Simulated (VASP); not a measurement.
# GW on MgTe: a test of the settings

Aim: test the GW correction to the gap of MgTe. The starting structure is a measured crystal structure from the Crystallography Open Database. The atoms were first relaxed with LDA in that cell, in a run that isn't shown, and the relaxed structure is the one below.

Program: VASP 6.6.1. Level of theory: GW on LDA orbitals, with plane waves and PAW data sets made for GW. Results are calculated unless marked as measured.

### 1. Starting point

The structure is hexagonal, space group P6_3mc (No. 186). Conventional cell: a = 4.520 Å, b = 4.520 Å, c = 7.330 Å, α = 90.00°, β = 90.00°, γ = 120.00°. Te has 4 Mg at 2.76 to 2.77 Å nearest. Nearest to Mg lie 4 Te at 2.76 to 2.77 Å. Farther neighbours and most contacts between anions are not listed.

### 2. G0W0 (response cutoff 100 eV, 3×3×2 mesh)

It reads the orbitals and their derivatives (WAVECAR and WAVEDER) of a run with the empty bands, which follows a ground-state run; neither is shown.

Contents of INCAR:

```
SYSTEM = MgTe
PREC = Accurate
ENCUT = 300
ISMEAR = 0
SIGMA = 0.01
LREAL = .FALSE.
GGA = CA
NBANDS = 296
ALGO = EVGW0
NELMGW = 1
ENCUTGW = 100
NOMEGA = 40
PRECFOCK = Fast
NBANDSGW = 16
LWAVE = .FALSE.
LCHARG = .FALSE.
```

Contents of POSCAR:

```
MgTe
1.0
    4.5200000000      0.0000000000      0.0000000000
   -2.2600000000      3.9144348251      0.0000000000
    0.0000000000      0.0000000000      7.3300000000
Te Mg
2 2
Direct
    0.6666666667      0.3333333333      0.8811671900
    0.3333333333      0.6666666667      0.3811671900
    0.6666666667      0.3333333333      0.5038328100
    0.3333333333      0.6666666667      0.0038328100
```

Contents of KPOINTS:

```
Automatic mesh
0
Gamma
3 3 2
0 0 0
```

Potentials, in the order of the species: Te_GW and Mg_GW (LDA family, release 64).

Run with:

```bash
mpirun -np 8 vasp_std
```

The log of the run:

```text
[banner, memory and clock lines left out]
running    8 mpi-ranks, on    1 nodes
 distrk:  each k-point on    8 cores,    1 groups
 distr:  one band on    1 cores,    8 groups

 POSCAR found type information on POSCAR TeMg
 POSCAR found :  2 types and       4 ions
|                                                                             |
|           W    W    AA    RRRRR   N    N  II  N    N   GGGG   !!!           |
|           W    W   A  A   R    R  NN   N  II  NN   N  G    G  !!!           |
|           W    W  A    A  R    R  N N  N  II  N N  N  G       !!!           |
|           W WW W  AAAAAA  RRRRR   N  N N  II  N  N N  G  GGG   !            |
|           WW  WW  A    A  R   R   N   NN  II  N   NN  G    G                |
|           W    W  A    A  R    R  N    N  II  N    N   GGGG   !!!           |
|                                                                             |
|     For optimal performance we recommend to set                             |
|       NCORE = 2 up to number-of-cores-per-socket                            |
|     NCORE specifies how many cores store one orbital (NPAR=cpu/NCORE).      |
|     This setting can greatly improve the performance of VASP for DFT.       |
|     The default, NCORE=1 might be grossly inefficient on modern             |
|     multi-core architectures or massively parallel machines. Do your        |
|     Unfortunately you need to use the default for GW and RPA                |
|     calculations (for HF NCORE is supported but not extensively tested      |
|     yet).                                                                   |
|                                                                             |

|                                                                             |
|           W    W    AA    RRRRR   N    N  II  N    N   GGGG   !!!           |
|           W    W   A  A   R    R  NN   N  II  NN   N  G    G  !!!           |
|           W    W  A    A  R    R  N N  N  II  N N  N  G       !!!           |
|           W WW W  AAAAAA  RRRRR   N  N N  II  N  N N  G  GGG   !            |
|           WW  WW  A    A  R   R   N   NN  II  N   NN  G    G                |
|           W    W  A    A  R    R  N    N  II  N    N   GGGG   !!!           |
|                                                                             |
|     The default for ENCUTGWSOFT is different in this version of VASP.       |
|     please manually set ENCUTGWSOFT =100 in the INCAR file.                 |
|                                                                             |

 LDA part: xc-table for (Slater(with rela. corr.)+CA(PZ))
 , standard interpolation
 found WAVECAR, reading the header
 POSCAR, INCAR and KPOINTS ok, starting setup
 FFT: planning ... GRIDC
 FFT: planning ... GRID_SOFT
 FFT: planning ... GRID
 reading WAVECAR
 the WAVECAR file was read successfully
 initial charge from wavefunction
 available memory per node:     31.35 GB, setting MAXMEM to     32103

 The Fermi energy was updated, please check that it is located mid-gap
 values below the HOMO (VB) or above the LUMO (CB) will cause erroneous energies
 E-fermi :   3.2784

 calculate exact exchange contribution
 the WAVEDER file was read successfully
energies w=
    0.000    0.000    0.663    0.000    1.322    0.000    1.974    0.000
    2.615    0.000    3.244    0.000    3.859    0.000    4.461    0.000
    5.049    0.000    5.625    0.000    6.192    0.000    6.750    0.000
    7.303    0.000    7.853    0.000    8.404    0.000    8.958    0.000
    9.521    0.000   10.095    0.000   10.685    0.000   11.298    0.000
   11.938    0.000   12.614    0.000   13.332    0.000   14.105    0.000
   14.945    0.000   15.866    0.000   16.892    0.000   18.046    0.000
   19.365    0.000   20.896    0.000   22.706    0.000   24.888    0.000
   27.584    0.000   31.008    0.000   35.514    0.000   41.714    0.000
   50.779    0.000   65.254    0.000   91.923    0.000  156.916    0.000
 responsefunction array rank=     312
 LDA part: xc-table for (Slater(with rela. corr.)+CA(PZ))
 , standard interpolation

 min. memory requirement per mpi rank    142.9 MB, per node   1143.0 MB

 allocating   5 responsefunctions rank=   312
 shmem allocating  40 responsefunctions rank=   312
 response function shared by NCSHMEM nodes    1
 Doing            5  frequencies on each core in blocks of           40
NQ=   1    0.0000    0.0000    0.0000,
|.........|.........|.........|.........|.........|.........|.........|.........
 performed        139000 updates of chi_q(r,r)
 total number of BLAS operations        108.15 Gflops
NQ=   2    0.3333   -0.0000    0.0000,
|.........|.........|.........|.........|.........|.........|.........|.........
 performed        392000 updates of chi_q(r,r)
 total number of BLAS operations        281.03 Gflops
NQ=   3    0.3333    0.3333    0.0000,
|.........|.........|.........|.........|.........|.........|.........|.........
 performed        569000 updates of chi_q(r,r)
 total number of BLAS operations        398.92 Gflops
NQ=   4    0.0000    0.0000    0.5000,
|.........|.........|.........|.........|.........|.........|.........|.........
 performed        708000 updates of chi_q(r,r)
 total number of BLAS operations        499.56 Gflops
NQ=   5    0.3333   -0.0000    0.5000,
|.........|.........|.........|.........|.........|.........|.........|.........
 performed        961000 updates of chi_q(r,r)
 total number of BLAS operations        674.81 Gflops
NQ=   6    0.3333    0.3333    0.5000,
|.........|.........|.........|.........|.........|.........|.........|.........
 performed       1138000 updates of chi_q(r,r)
 total number of BLAS operations        807.89 Gflops
 resolving degeneracies of screened two electron integrals

 calculate QP shifts <psi_nk| G(iteration)W_0 |psi_nk>: iteration 1
 entering main loop
```

It took 13 s on 8 MPI ranks of Intel Xeon Platinum 8488C (Sapphire Rapids), shared host; peak memory 1.7 GiB.

Lines that name or quote the potential files are left out of all logs, and their timing lines are given in words.

Parts of OUTCAR (step 2):

```text
ion  position               nearest neighbor table
   1  0.667  0.333  0.881-   4 2.76   4 2.76   4 2.76   3 2.77
   2  0.333  0.667  0.381-   3 2.76   3 2.76   3 2.76   4 2.77
   3  0.667  0.333  0.504-   2 2.76   2 2.76   2 2.76   1 2.77
   4  0.333  0.667  0.004-   1 2.76   1 2.76   1 2.76   2 2.77

  LATTYP: Found a hexagonal cell.
 ALAT       =     4.5200000000
 C/A-ratio  =     1.6216814159

 Subroutine GETGRP returns: Found 12 space group operations
 (whereof  6 operations were pure point group operations)

The static configuration has the point symmetry C_3v.
 The point group associated with its full space group is C_6v.

 Found      6 irreducible k-points:

   k-points           NKPTS =      6   k-points in BZ     NKDIM =     18   number of bands    NBANDS=    296

   dimension x,y,z NGX =    28 NGY =   28 NGZ =   42
   dimension x,y,z NGXF=    56 NGYF=   56 NGZF=   84

   ENCUT  =  300.0 eV  22.05 Ry    4.70 a.u.   6.38  6.38 10.35*2*pi/ulx,y,z

   NELECT =      16.0000    total number of electrons

  energy-cutoff  :      300.00
  volume of cell :      129.69
      direct lattice vectors                 reciprocal lattice vectors
     4.520000000  0.000000000  0.000000000     0.221238938  0.127732360  0.000000000
    -2.260000000  3.914434825  0.000000000     0.000000000  0.255464721  0.000000000
     0.000000000  0.000000000  7.330000000     0.000000000  0.000000000  0.136425648

 k-points in reciprocal lattice and weights: Automatic mesh
   0.00000000  0.00000000  0.00000000       0.056
   0.33333333 -0.00000000  0.00000000       0.333
   0.33333333  0.33333333  0.00000000       0.111
   0.00000000  0.00000000  0.50000000       0.056
   0.33333333 -0.00000000  0.50000000       0.333
   0.33333333  0.33333333  0.50000000       0.111

 E-fermi :   3.2784

 QP shifts <psi_nk| G(iteration)W_0 |psi_nk>: iteration 1
 for sc-GW calculations column KS-energies equals QP-energies in previous step
 and V_xc(KS)=  KS-energies - (<T + V_ion + V_H > + <T+V_H+V_ion>^1  + <V_x>^1)
 k-point   1 :       0.0000    0.0000    0.0000
  band No.  KS-energies  QP-energies   sigma(KS)   V_xc(KS)     V^pw_x(r,r')   Z            occupation Imag(sigma)
    ...
      5       1.5294       0.8528     -11.4108     -10.5105     -12.9162       0.7515       2.0000       0.0971
      6       2.0463       1.4143     -11.6176     -10.7870     -12.9701       0.7609       2.0000       0.0924
      7       2.0463       1.4143     -11.6176     -10.7870     -12.9701       0.7609       2.0000       0.0924
      8       2.0779       1.4951     -11.5557     -10.7880     -12.8003       0.7592       2.0000       0.0914
      9       4.4790       5.2362      -7.2982      -8.2703      -3.8946       0.7788       0.0000      -0.0772
     10       4.9261       5.5799      -7.1604      -8.0097      -3.6520       0.7698       0.0000      -0.0861
     11       7.2701       7.8112      -7.2045      -7.9197      -3.2915       0.7566       0.0000      -0.1071
     12       7.2701       7.8112      -7.2045      -7.9197      -3.2915       0.7566       0.0000      -0.1071
    ...

 k-point   2 :       0.3333   -0.0000    0.0000
  band No.  KS-energies  QP-energies   sigma(KS)   V_xc(KS)     V^pw_x(r,r')   Z            occupation Imag(sigma)
    ...
      5      -0.1234      -0.8219     -10.5350      -9.5867     -12.3399       0.7365       2.0000       0.1207
      6       0.9018       0.1830     -11.0642     -10.1029     -12.7060       0.7478       2.0000       0.1017
      7       1.4571       0.8349     -11.1282     -10.3041     -12.4908       0.7551       2.0000       0.0895
      8       1.7028       1.0475     -11.4678     -10.6021     -12.8841       0.7570       2.0000       0.0929
      9       5.3084       5.8021      -6.8513      -7.4926      -3.3291       0.7698       0.0000      -0.0887
     10       5.9703       6.6211      -7.4139      -8.2626      -3.7839       0.7669       0.0000      -0.0878
     11       6.5510       6.9808      -7.1117      -7.6726      -3.4459       0.7663       0.0000      -0.0961
     12       7.6455       8.1474      -7.1583      -7.8219      -3.2117       0.7564       0.0000      -0.1116
    ...

 k-point   3 :       0.3333    0.3333    0.0000
  band No.  KS-energies  QP-energies   sigma(KS)   V_xc(KS)     V^pw_x(r,r')   Z            occupation Imag(sigma)
    ...
      5      -0.4710      -1.2416     -10.2152      -9.1593     -12.1383       0.7297       2.0000       0.1287
      6       0.5537      -0.1360     -10.7190      -9.7933     -12.3568       0.7450       2.0000       0.1030
      7       0.5537      -0.1360     -10.7190      -9.7933     -12.3568       0.7450       2.0000       0.1030
      8       0.5957      -0.1286     -10.7999      -9.8335     -12.4041       0.7495       2.0000       0.1029
      9       5.3916       5.7207      -6.3962      -6.8207      -2.9166       0.7752       0.0000      -0.0889
     10       7.8615       8.5989      -8.4291      -9.4153      -4.4536       0.7477       0.0000      -0.1150
     11       7.8615       8.5989      -8.4291      -9.4153      -4.4536       0.7477       0.0000      -0.1150
     12       8.0986       8.4957      -7.3287      -7.8557      -3.4577       0.7537       0.0000      -0.1194
    ...

 k-point   4 :       0.0000    0.0000    0.5000
  band No.  KS-energies  QP-energies   sigma(KS)   V_xc(KS)     V^pw_x(r,r')   Z            occupation Imag(sigma)
    ...
      5       1.7732       1.1156     -11.5019     -10.6340     -12.9335       0.7576       2.0000       0.0944
      6       1.7732       1.1156     -11.5019     -10.6340     -12.9335       0.7576       2.0000       0.0944
      7       1.7732       1.1156     -11.5019     -10.6340     -12.9335       0.7576       2.0000       0.0944
      8       1.7732       1.1156     -11.5019     -10.6340     -12.9335       0.7576       2.0000       0.0944
      9       5.4513       6.1422      -7.3215      -8.2228      -3.7182       0.7666       0.0000      -0.0891
     10       5.4513       6.1422      -7.3215      -8.2228      -3.7182       0.7666       0.0000      -0.0891
     11       7.5292       8.0610      -7.1905      -7.8954      -3.2442       0.7545       0.0000      -0.1103
     12       7.5292       8.0610      -7.1905      -7.8954      -3.2442       0.7545       0.0000      -0.1103
    ...

[... 2 further parts left out ...]
```

G0W0 (response cutoff 100 eV, 3×3×2 mesh): the quasiparticle gap on this mesh is 3.741 eV, +1.340 eV from the LDA gap on the same points, with 296 bands.

### 3. G0W0 (response cutoff 160 eV, 3×3×2 mesh)

It reads the orbitals and their derivatives (WAVECAR and WAVEDER) of a run with the empty bands, which follows a ground-state run; neither is shown.

INCAR: that of step 2 with these lines changed.

```diff
@@ -7,6 +7,6 @@
 GGA = CA
-NBANDS = 296
+NBANDS = 600
 ALGO = EVGW0
 NELMGW = 1
-ENCUTGW = 100
+ENCUTGW = 160
 NOMEGA = 40
```

POSCAR is that of step 2.

KPOINTS is that of step 2.

Run with:

```bash
mpirun -np 8 vasp_std
```

The log of the run:

```text
[banner, memory and clock lines left out]
running    8 mpi-ranks, on    1 nodes
[...]
[... a notice as in an earlier step ...]

|                                                                             |
|           W    W    AA    RRRRR   N    N  II  N    N   GGGG   !!!           |
|           W    W   A  A   R    R  NN   N  II  NN   N  G    G  !!!           |
|           W    W  A    A  R    R  N N  N  II  N N  N  G       !!!           |
|           W WW W  AAAAAA  RRRRR   N  N N  II  N  N N  G  GGG   !            |
|           WW  WW  A    A  R   R   N   NN  II  N   NN  G    G                |
|           W    W  A    A  R    R  N    N  II  N    N   GGGG   !!!           |
|                                                                             |
|     The default for ENCUTGWSOFT is different in this version of VASP.       |
|     please manually set ENCUTGWSOFT =160 in the INCAR file.                 |
|                                                                             |

[...]
total number of BLAS operations        831.05 Gflops
NQ=   2    0.3333   -0.0000    0.0000,
|.........|.........|.........|.........|.........|.........|.........|.........
 performed        801000 updates of chi_q(r,r)
 total number of BLAS operations       2317.41 Gflops
NQ=   3    0.3333    0.3333    0.0000,
|.........|.........|.........|.........|.........|.........|.........|.........
 performed       1163000 updates of chi_q(r,r)
 total number of BLAS operations       3239.88 Gflops
NQ=   4    0.0000    0.0000    0.5000,
|.........|.........|.........|.........|.........|.........|.........|.........
 performed       1448000 updates of chi_q(r,r)
 total number of BLAS operations       4073.69 Gflops
NQ=   5    0.3333   -0.0000    0.5000,
|.........|.........|.........|.........|.........|.........|.........|.........
 performed       1964000 updates of chi_q(r,r)
 total number of BLAS operations       5540.29 Gflops
NQ=   6    0.3333    0.3333    0.5000,
|.........|.........|.........|.........|.........|.........|.........|.........
 performed       2326000 updates of chi_q(r,r)
 total number of BLAS operations       6522.58 Gflops
 resolving degeneracies of screened two electron integrals

 calculate QP shifts <psi_nk| G(iteration)W_0 |psi_nk>: iteration 1
 entering main loop
[key lines of the parts left out:]
E-fermi :   3.2784
```

It took 48 s on 8 MPI ranks; peak memory 3.6 GiB; 6.3 min of CPU time.

Parts of OUTCAR (step 3):

```text
 QP shifts <psi_nk| G(iteration)W_0 |psi_nk>: iteration 1
 for sc-GW calculations column KS-energies equals QP-energies in previous step
 and V_xc(KS)=  KS-energies - (<T + V_ion + V_H > + <T+V_H+V_ion>^1  + <V_x>^1)
 k-point   1 :       0.0000    0.0000    0.0000
  band No.  KS-energies  QP-energies   sigma(KS)   V_xc(KS)     V^pw_x(r,r')   Z            occupation Imag(sigma)
    ...
      5       1.5294       0.7043     -11.6073     -10.5105     -12.9162       0.7523       2.0000       0.0148
      6       2.0463       1.2526     -11.8292     -10.7870     -12.9701       0.7615       2.0000       0.0074
      7       2.0463       1.2526     -11.8292     -10.7870     -12.9701       0.7615       2.0000       0.0074
      8       2.0779       1.3369     -11.7651     -10.7880     -12.8003       0.7584       2.0000       0.0044
      9       4.4790       5.1315      -7.4282      -8.2703      -3.8946       0.7748       0.0000      -0.1061
     10       4.9261       5.5090      -7.2478      -8.0097      -3.6520       0.7650       0.0000      -0.1124
     11       7.2701       7.7596      -7.2716      -7.9197      -3.2915       0.7554       0.0000      -0.1275
     12       7.2701       7.7596      -7.2716      -7.9197      -3.2915       0.7554       0.0000      -0.1275
    ...

[... 1 part as in an earlier step ...]

[... 2 further parts left out ...]
[key lines of the parts left out:]
E-fermi :   3.2784
```

G0W0 (response cutoff 160 eV, 3×3×2 mesh): the quasiparticle gap on this mesh is 3.795 eV, +1.393 eV from the LDA gap on the same points, with 600 bands.

(Part 1 of 2 ends here.)

[Lines on the potential files, build, host, timing and source positions are cut from VASP's logs without a mark.]

[Logs are printed without paths, hosts, clocks, repeated set-up lines and the standing remarks that a program may print on its own settings, such as how far it seeks lower states.]

[Hosts, paths, dates, database ids (printed as entryN), source tags and the programs' standing remarks are cut or masked in the printed files.]
